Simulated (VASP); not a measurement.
# Y: energy at fixed spin moment

Y, P6_3/mmc (no. 194), 2 atoms in the cell. PBE, fixed spin moment; PAW potentials Y_sv (PBE set).

Volume against the source cell: 1.

## Input

INCAR.step1:
```
SYSTEM = Y
PREC = Accurate ; ENCUT = 450
EDIFF = 1E-7 ; NELM = 200
ALGO = Normal ; ISMEAR = 1
SIGMA = 0.1 ; LREAL = .False.
LASPH = .True. ; LMAXMIX = 4
LORBIT = 11 ; LWAVE = .False.
LCHARG = .False. ; GGA = PE
ISPIN = 2 ; ISIF = 2
NUPDOWN = 0.0 ; MAGMOM = 0 0
```

INCAR.step2, as INCAR.step1 but for:
```
- NUPDOWN = 0.0
- MAGMOM = 0 0
+ NUPDOWN = 0.26
+ MAGMOM = 0.13 0.13
```

INCAR.step3 to INCAR.step9 change the same tags again: MAGMOM = 0.26 0.26, 0.39 0.39, 0.52 0.52, 0.65 0.65, 0.78 0.78, 0.91 0.91, 1.04 1.04; NUPDOWN = 0.52, 0.78, 1.04, 1.3, 1.56, 1.82, 2.08.

INCAR.step10, as INCAR.step9 but for:
```
- NUPDOWN = 2.08
```

KPOINTS:
```
k-points
0
Gamma
  13 13 7
```

POSCAR:
```
Y
1.0
    3.6474000000      0.0000000000      0.0000000000
   -1.8237000000      3.1587410578      0.0000000000
    0.0000000000      0.0000000000      5.7306000000
Y
2
Direct
    0.6666666667      0.3333333333      0.7500000000
    0.3333333333      0.6666666667      0.2500000000
```

Commands (each step's output is kept before the next begins):
```
cat potpaw_PBE.64/Y_sv/POTCAR > POTCAR
cp INCAR.step1 INCAR
mpirun -np 4 vasp_std > vasp.out
rm WAVECAR CHG
cp INCAR.step2 INCAR
mpirun -np 4 vasp_std > vasp.out
rm WAVECAR CHG
cp INCAR.step3 INCAR
mpirun -np 4 vasp_std > vasp.out
rm WAVECAR CHG
cp INCAR.step4 INCAR
mpirun -np 4 vasp_std > vasp.out
rm WAVECAR CHG
cp INCAR.step5 INCAR
mpirun -np 4 vasp_std > vasp.out
rm WAVECAR CHG
cp INCAR.step6 INCAR
mpirun -np 4 vasp_std > vasp.out
rm WAVECAR CHG
cp INCAR.step7 INCAR
mpirun -np 4 vasp_std > vasp.out
rm WAVECAR CHG
cp INCAR.step8 INCAR
mpirun -np 4 vasp_std > vasp.out
rm WAVECAR CHG
cp INCAR.step9 INCAR
mpirun -np 4 vasp_std > vasp.out
rm WAVECAR CHG
cp INCAR.step10 INCAR
mpirun -np 4 vasp_std > vasp.out
```

## Result

- Moment at the minimum, by a parabola in the squared moment through the lowest point and its neighbours (muB per cell): 0.51
- Energy there by the same parabola, against the smallest moment (meV/atom): -1.5
- Moment left free (muB per cell): 0.44
- Energy at the first moment above zero (meV/atom): -0.8

Energy at fixed total moment:

| Moment (muB per cell) | Energy (meV/atom) | Pressure (GPa) |
|---|---|---|
| 0.00 | 0.0 | -0.3 |
| 0.26 | -0.8 | -0.3 |
| 0.52 | -1.5 | -0.3 |
| 0.78 | 0.7 | -0.2 |
| 1.04 | 4.0 | -0.1 |
| 1.30 | 10.7 | -0.0 |
| 1.56 | 26.1 | 0.1 |
| 1.82 | 58.4 | 0.4 |
| 2.08 | 103.1 | 0.7 |

VASP 6.6.1 took 264 s on 4 cores (Intel Xeon 6975P-C (Granite Rapids)), a shared host.
